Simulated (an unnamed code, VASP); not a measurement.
## CsGeBr3: VASP beside the unnamed code

Aim: how closely do two programs agree when they are given the same cell, functional and k mesh? The cell is taken from a series of runs on this material, whose earlier steps may have relaxed, scaled, displaced or heated it; both programs get it as it stands.

Method: plane waves, with VASP 6.6.1 beside it; PBEsol, in the unnamed code.

In doubt: the program warns that the response may not be converged on this k-mesh, which bears on the force constants and all frequencies.

### Step 1. The structure

The structure is cubic, space group Pm-3m (No. 221). The conventional cell has a = 5.475 Å, b = 5.475 Å, c = 5.475 Å, α = 90.00°, β = 90.00°, γ = 90.00°. Cs has 12 Br at 3.87 Å nearest. Ge has 6 Br at 2.74 Å nearest. Nearest to Br lie 2 Ge at 2.74 Å and 4 Cs at 3.87 Å. Farther neighbours and most contacts between anions are not listed.

Coordinates:

```cif
data_structure
_symmetry_space_group_name_H-M 'Pm-3m'
_symmetry_Int_Tables_number 221
_cell_length_a 5.4747
_cell_length_b 5.4747
_cell_length_c 5.4747
_cell_angle_alpha 90.000
_cell_angle_beta 90.000
_cell_angle_gamma 90.000
_cell_volume 164.09
loop_
_atom_site_label
_atom_site_type_symbol
_atom_site_symmetry_multiplicity
_atom_site_Wyckoff_symbol
_atom_site_fract_x
_atom_site_fract_y
_atom_site_fract_z
_atom_site_occupancy
Cs1 Cs 1 a 0.00000 0.00000 0.00000 1
Ge1 Ge 1 b 0.50000 0.50000 0.50000 1
Br1 Br 3 c 0.50000 0.50000 0.00000 1
```

### Step 2. The unnamed code: zone-centre phonons, PBEsol

The unnamed code runs on its PAW soft_1 files.

Second derivatives magnify differences that forces hide, and they need a tight electronic threshold.

input.yaml reads:

```yaml
crystal:
  lattice:
    - [5.4747027533, 0.0, 0.0]
    - [0.0, 5.4747027533, 0.0]
    - [0.0, 0.0, 5.4747027533]
  atoms:
    - { symbol: Cs, position: [0.0, 0.0, 0.0] }
    - { symbol: Ge, position: [0.5, 0.5, 0.5] }
    - { symbol: Br, position: [0.5, 0.5, 0.0] }
    - { symbol: Br, position: [0.5, 0.0, 0.5] }
    - { symbol: Br, position: [0.0, 0.5, 0.5] }
kpoints:
  mp_grid: { grid: [6, 6, 6] }
hamiltonian:
  xc: pbesol
  pseudopotentials: { kind: paw, paw: { folder: soft_1 }, xc_functional: pbe }
scf:
  occupations: { method: fixed }
output:
  eigenvalues: true
phonons:
  method: dfpt
  dielectric: true
  rigid_motions: translations
```

The run is started by

```sh
dft run input.yaml --threads 4 --pin off --max-ram 10240MiB --backend cpu --events-out ev --progress --plain --runs-dir out
```

Numbers of over 12 decimals in the logs are rounded to 6 here.

Log:

```text
Engine: dft, aarch64-unknown-linux-gnu
Pseudopotentials: kind: paw
Pseudopotential: Cs, paw, valence charge 9, recommended cutoff 420 eV (normal), soft_1/Cs.paw
Pseudopotential: Ge, paw, valence charge 14, recommended cutoff 420 eV (normal), soft_1/Ge.paw
Pseudopotential: Br, paw, valence charge 7, recommended cutoff 420 eV (normal), soft_1/Br.paw
Functional definition: PBEsol
  exchange = pbesol_x
  correlation = pbesol_c
Crystal: 5 atoms, lattice volume = 164.090 Å³
Basis set: ecut = 420 eV, 3191 PW (Γ), exchange–correlation on 80×80×80 points (8 copies of the dense FFT grid, shifted against one another)
Bands: 27, of which v1, the nominal top of the filled ones, is band 22 counted from 1 (21 counted from 0)
Symmetry: 48 space group operations
k-points: 80 of 216 (irreducible under 2 space group operations, time reversal used)
Non-local potential: Cs, projectors of the file, l = 0: 3, l = 1: 2, l = 2: 2, l = 3: 2
Non-local potential: Ge, projectors of the file, l = 0: 2, l = 1: 2, l = 2: 3, l = 3: 1
Non-local potential: Br, projectors of the file, l = 0: 2, l = 1: 2, l = 2: 2
PAW form: soft (Blöchl's): semilocal exchange-correlation on the pseudo side does not see the compensation charge
PAW frozen core: Cs, regenerated for the run's functional, and the local potential with it (the file was generated under x = pbe(κ = 0.804, μ = 0.219515), c = pbe(β = 0.066725))
PAW frozen core: Ge, regenerated for the run's functional, and the local potential with it (the file was generated under x = pbe(κ = 0.804, μ = 0.219515), c = pbe(β = 0.066725))
PAW frozen core: Br, regenerated for the run's functional, and the local potential with it (the file was generated under x = pbe(κ = 0.804, μ = 0.219515), c = pbe(β = 0.066725))
PAW one-centre angular grid: Cs, 194 points (default); XC on 64 Gauss nodes
PAW one-centre angular grid: Ge, 590 points (default); XC on 64 Gauss nodes
PAW one-centre angular grid: Br, 110 points (default); XC on 64 Gauss nodes
Initial density: superposition of atomic densities (chi_scale 0.1, normalization cell, long waves kept (reshape's long-wave potential 0.00 eV rms))
Initial wavefunctions: pseudopotential atomic-orbital guess
Functional: x = pbesol(κ = 0.804, μ = 0.123457), c = pbesol(β = 0.046)
SCF iter   1: F=—  HF=-18055.580379 eV  |F-HF|=—  |Δ(HF+E_count)|=         —  Δρ=2.60e-2  dr2=2.26e0  ethr=3.10e-3  ⟨swp⟩=5.0  Hψ=8821  notcnv=0  defer=159
preconditioner: auto → Resta (q_TF=auto, 2.191 Å⁻¹)  ε∞=3.6  [insulator: Δε(μ)=0.132 eV  Ē_g=10.185 eV  n_scr=26 (ndim 8)  ℏωp=16.4 eV  f_vac=0.001  ε∞_Penn≈3.6]
SCF iter   2: F=—  HF=-18054.815341 eV  |F-HF|=—  |Δ(HF+E_count)|=   7.65e-1  Δρ=1.15e-2  dr2=6.32e-1  ethr=3.10e-3  ⟨swp⟩=3.5  Hψ=4892  notcnv=0  defer=173
SCF iter   3: F=—  HF=-18054.511497 eV  |F-HF|=—  |Δ(HF+E_count)|=   3.04e-1  Δρ=3.29e-3  dr2=5.07e-2  ethr=1.44e-3  ⟨swp⟩=2.6  Hψ=4145  notcnv=0  defer=227
SCF iter   4: F=—  HF=-18054.488914 eV  |F-HF|=—  |Δ(HF+E_count)|=   2.26e-2  Δρ=2.03e-3  dr2=7.31e-3  ethr=1.15e-4  ⟨swp⟩=2.3  Hψ=4793  notcnv=0  defer=237
SCF iter   5: F=—  HF=-18054.485153 eV  |F-HF|=—  |Δ(HF+E_count)|=   3.76e-3  Δρ=6.47e-4  dr2=7.18e-4  ethr=1.66e-5  ⟨swp⟩=3.0  Hψ=4155  notcnv=0  defer=238
SCF iter   6: F=—  HF=-18054.485564 eV  |F-HF|=—  |Δ(HF+E_count)|=   4.11e-4  Δρ=1.10e-4  dr2=1.65e-5  ethr=1.63e-6  ⟨swp⟩=2.0  Hψ=3211  notcnv=0  defer=238
SCF iter   7: F=—  HF=-18054.485591 eV  |F-HF|=—  |Δ(HF+E_count)|=   2.70e-5  Δρ=1.25e-5  dr2=1.96e-7  ethr=3.75e-8  ⟨swp⟩=2.0  Hψ=3440  notcnv=0  defer=199
SCF iter   8: F=—  HF=-18054.485590 eV  |F-HF|=—  |Δ(HF+E_count)|=   1.36e-6  Δρ=2.50e-6  dr2=1.13e-8  ethr=4.45e-10  ⟨swp⟩=2.0  Hψ=3911  notcnv=0  defer=164
SCF iter   9: F=—  HF=-18054.485590 eV  |F-HF|=—  |Δ(HF+E_count)|=   1.97e-8  Δρ=4.75e-7  dr2=5.30e-10  ethr=2.56e-11  ⟨swp⟩=2.0  Hψ=3840  notcnv=0  defer=164
SCF iter  10: F=-18054.485590 eV  HF=-18054.485590 eV  |F-HF|=9.46e-11  |Δ(HF+E_count)|=   1.31e-9  Δρ=1.08e-7  dr2=3.27e-11  ethr=1.00e-12  ⟨swp⟩=14.4  Hψ=14752  notcnv=0
SCF 1 converged in 10 iterations: F = -18054.485590 eV  dr2 = 3.27e-11
  greatest PAW one-centre occupation: 0.998 electrons in one spin orbital (limit 2), on the Ge atom at site 1 (counted from 0), in its partial waves of l = 2
NSCF: frozen V_eff on 6 k-points
DFPT response loops at Γ: preconditioner auto → Resta (q_TF=auto, 2.191 Å⁻¹)  ε∞=13.2 (no band partly filled); β = 1.00, the filter's whole step (`scf.mixing.beta` (0.50) is not read by the response loops at its default; to damp them type it under 1.00, their step now; it binds the ground state too); Broyden in place of MSR1
── the response to a field inside a basis, on 10×10×10 k-points: an SCF that follows is theirs, and a resumed run solves both again ──
Bands: 23, of which v1, the nominal top of the filled ones, is band 22 counted from 1 (21 counted from 0)
k-points: 35
Initial density: handed on by an earlier stage of this run
Initial wavefunctions: pseudopotential atomic-orbital guess (no wavefunctions were taken with the density)
Eigensolver: Dense (35 Hₖ)
SCF iter   1: F=—  HF=-18054.483072 eV  |F-HF|=—  |Δ(HF+E_count)|=         —  Δρ=2.97e-4  dr2=1.42e-4  ethr=1.00e-1
preconditioner: auto → Resta (q_TF=auto, 2.191 Å⁻¹)  ε∞=4.6  [insulator: Δε(μ)=0.396 eV  Ē_g=8.661 eV  n_scr=26 (ndim 8)  ℏωp=16.4 eV  f_vac=0.022  ε∞_Penn≈4.6]
SCF iter   2: F=—  HF=-18054.483043 eV  |F-HF|=—  |Δ(HF+E_count)|=   2.91e-5  Δρ=1.49e-4  dr2=3.00e-5  ethr=3.22e-7
SCF iter   3: F=—  HF=-18054.483037 eV  |F-HF|=—  |Δ(HF+E_count)|=   5.77e-6  Δρ=2.02e-5  dr2=7.45e-7  ethr=6.83e-8
SCF iter   4: F=—  HF=-18054.483037 eV  |F-HF|=—  |Δ(HF+E_count)|=   5.23e-8  Δρ=5.35e-6  dr2=9.16e-8  ethr=1.69e-9
SCF iter   5: F=-18054.483037 eV  HF=-18054.483037 eV  |F-HF|=6.57e-9  |Δ(HF+E_count)|=   6.17e-8  Δρ=2.80e-6  dr2=2.40e-8  ethr=2.08e-10
SCF 1 converged in 5 iterations: F = -18054.483037 eV  dr2 = 2.40e-8
DFPT response loops at Γ: preconditioner auto → Resta (q_TF=auto, 2.191 Å⁻¹)  ε∞=12.3 (no band partly filled); β = 1.00, the filter's whole step (`scf.mixing.beta` (0.50) is not read by the response loops at its default; to damp them type it under 1.00, their step now; it binds the ground state too); Broyden in place of MSR1
WARN: field response: ε∞ stands inside a basis, on 10×10×10 points; the force constants stand on the 6×6×6 k-mesh, whose period is 7.80 times the interband length at k = (-0.5000, -0.5000, -0.5000), direct gap 0.344 eV, under 14: take them and everything formed from them as unconverged, and compare with a denser kpoints.mp_grid
SCF converged after 10 iterations
Free energy (F): -18054.485590 eV
Harris-Foulkes:  -18054.485590 eV  (|F-HF|=9.46e-11)
Internal energy: -18054.485590 eV  (E = F + TS)
E sigma→0 (E₀):  -18054.485590 eV
Fermi energy:    5.194424 eV
--- Per-component energies (eV) ---
  E_band       = -288.819045
  E_kinetic    = 629.785370
  E_local      = -3637.103625  (includes V_loc(G=0)·N_el)
  E_nonlocal   = 392.505768
  E_hartree    = 1578.641159
  E_xc         = -834.699510
  E_vxc        = -530.453859  (∫ρ·V_xc dr)
  E_paw        = -13748.105923  (= ΣΔE_a)
  E_vpaw       = -300.834988  (= ΣTr[D̂ρ^β])
  E_aug_tail   = 0.000008  (compensation charges beyond the density's cutoff)
  E_ewald      = -2436.847752
  E_core_change = 1.338914  (= ΣΔE_core)
  E_smearing   = -0.000000  (= −TS)
  E_closure    = 0.000000  (closes the sum)
  Σ components = -18054.485590   (vs F -18054.485590, Δ=0.00e0)
--- Band table (eV; the first three rows and the last of 80) ---
  k-point 0: bands = [... 18 lower, 2.3763, 2.6600, 2.6600, 2.6600, 7.9726, 8.6055, 8.6055, 9.2498, ... 1 higher]
  k-point 1: bands = [... 18 lower, 2.3169, 2.5943, 2.5943, 2.6046, 8.3401, 8.8384, 8.8970, 9.3712, ... 1 higher]
  k-point 2: bands = [... 18 lower, 2.1993, 2.4731, 2.4731, 2.7843, 7.6160, 9.1712, 9.5019, 9.5872, ... 1 higher]
  k-point 79: bands = [... 18 lower, 3.0779, 3.0779, 3.0779, 5.1944, 5.5385, 5.5385, 5.5385, 9.4582, ... 1 higher]
--- Phonons (Γ-DFPT): 4 representative perturbations + reference, on 80 of 216 k-points (Σ response iterations 13) ---
  k mesh reduced under 2 symmetry operations, with k and −k counted as one. Each operation leaves every solved perturbation unchanged. A smaller set is not considered because the run solves the response to a homogeneous field
  ASR residual: 4.509e-5 → 0.000e0 eV/Å²; symmetrization residual: 1.500e-5 eV/Å²
  ASR residual per site (eV/Å²): 5.11e-6 2.75e-5 4.51e-5 4.51e-5 4.51e-5
  Γ frequencies (cm⁻¹): -69.68 -69.68 -69.68 0.00 0.00 0.00 41.11 41.11 41.11 49.21 49.21 49.21 68.24 68.24 68.24
  ε∞ (high-frequency dielectric tensor):
        8.872767     0.000000     0.000000
        0.000000     8.872767     0.000000
        0.000000     0.000000     8.872767
  softest optical mode at Γ: -69.68 cm⁻¹; the repairs (sum rule, projections) moved no ω² at Γ by more than (1.00 cm⁻¹)²
  Born effective charges Z* (e; rows j = field, columns β = displacement):
    site 0:
         1.34016    0.00000    0.00000
         0.00000    1.34016   -0.00000
        -0.00000    0.00000    1.34016
    site 1:
         5.61226    0.00000    0.00000
        -0.00000    5.61226    0.00000
         0.00000    0.00000    5.61226
    site 2:
        -0.67161   -0.00000    0.00000
         0.00000   -0.67161    0.00000
        -0.00000    0.00000   -5.60920
    site 3:
        -0.67161   -0.00000    0.00000
         0.00000   -5.60920    0.00000
        -0.00000    0.00000   -0.67161
    site 4:
        -5.60920    0.00000    0.00000
         0.00000   -0.67161    0.00000
        -0.00000    0.00000   -0.67161
  Z* charge neutrality: 2.388e-3 e pre-enforcement
  solved inside a basis spanned on kpoints, on 10×10×10 k-points transformed towards the longest dipole: ε∞ is read to err by 3.2e-2, Z* by 2.4e-2 e (field_mesh: kpoints solves on kpoints); Z* is corrected for what the basis lacks
  optical modes at Γ without the LO–TO term, one row a degenerate level:
      ω (cm⁻¹)  modes    IR ((D/Å)²/amu)
        -69.68      3            57.5786
         41.11      3             1.3554
         49.21      3             0.0000
         68.24      3             0.0512
  optical modes at Γ + LO–TO along q̂ = [1.0000, 0.0000, 0.0000]:
      ω (cm⁻¹)  modes    IR ((D/Å)²/amu)
        -69.68      2            38.3857
         38.68      1             0.0372
[...]
optical modes at Γ + LO–TO along q̂ = [0.0000, 1.0000, 0.0000]:
      ω (cm⁻¹)  modes    IR ((D/Å)²/amu)
[...]
155.41      1            19.6210
  optical modes at Γ + LO–TO along q̂ = [0.0000, 0.0000, 1.0000]:
      ω (cm⁻¹)  modes    IR ((D/Å)²/amu)
        -69.68      2            38.3857
         38.68      1             0.0372
         41.11      2             0.9036
         49.21      3             0.0000
         68.15      1             0.0036
         68.24      2             0.0341
        155.41      1            19.6210
```

Wall time 76 s (4 threads of Arm Neoverse V2, shared host); peak memory 1.8 GiB.

[end of part 1 of 3]

[Lines on the potential files, build, host, timing and source positions are cut from VASP's logs without a mark.]

[Logs are printed without paths, hosts, clocks, repeated set-up lines and the standing remarks that a program may print on its own settings, such as how far it seeks lower states.]

[Hosts, paths, dates, database ids (printed as entryN), source tags and the programs' standing remarks are cut or masked in the printed files.]

[VASP runs that did not converge can be left out without a line of their own.]
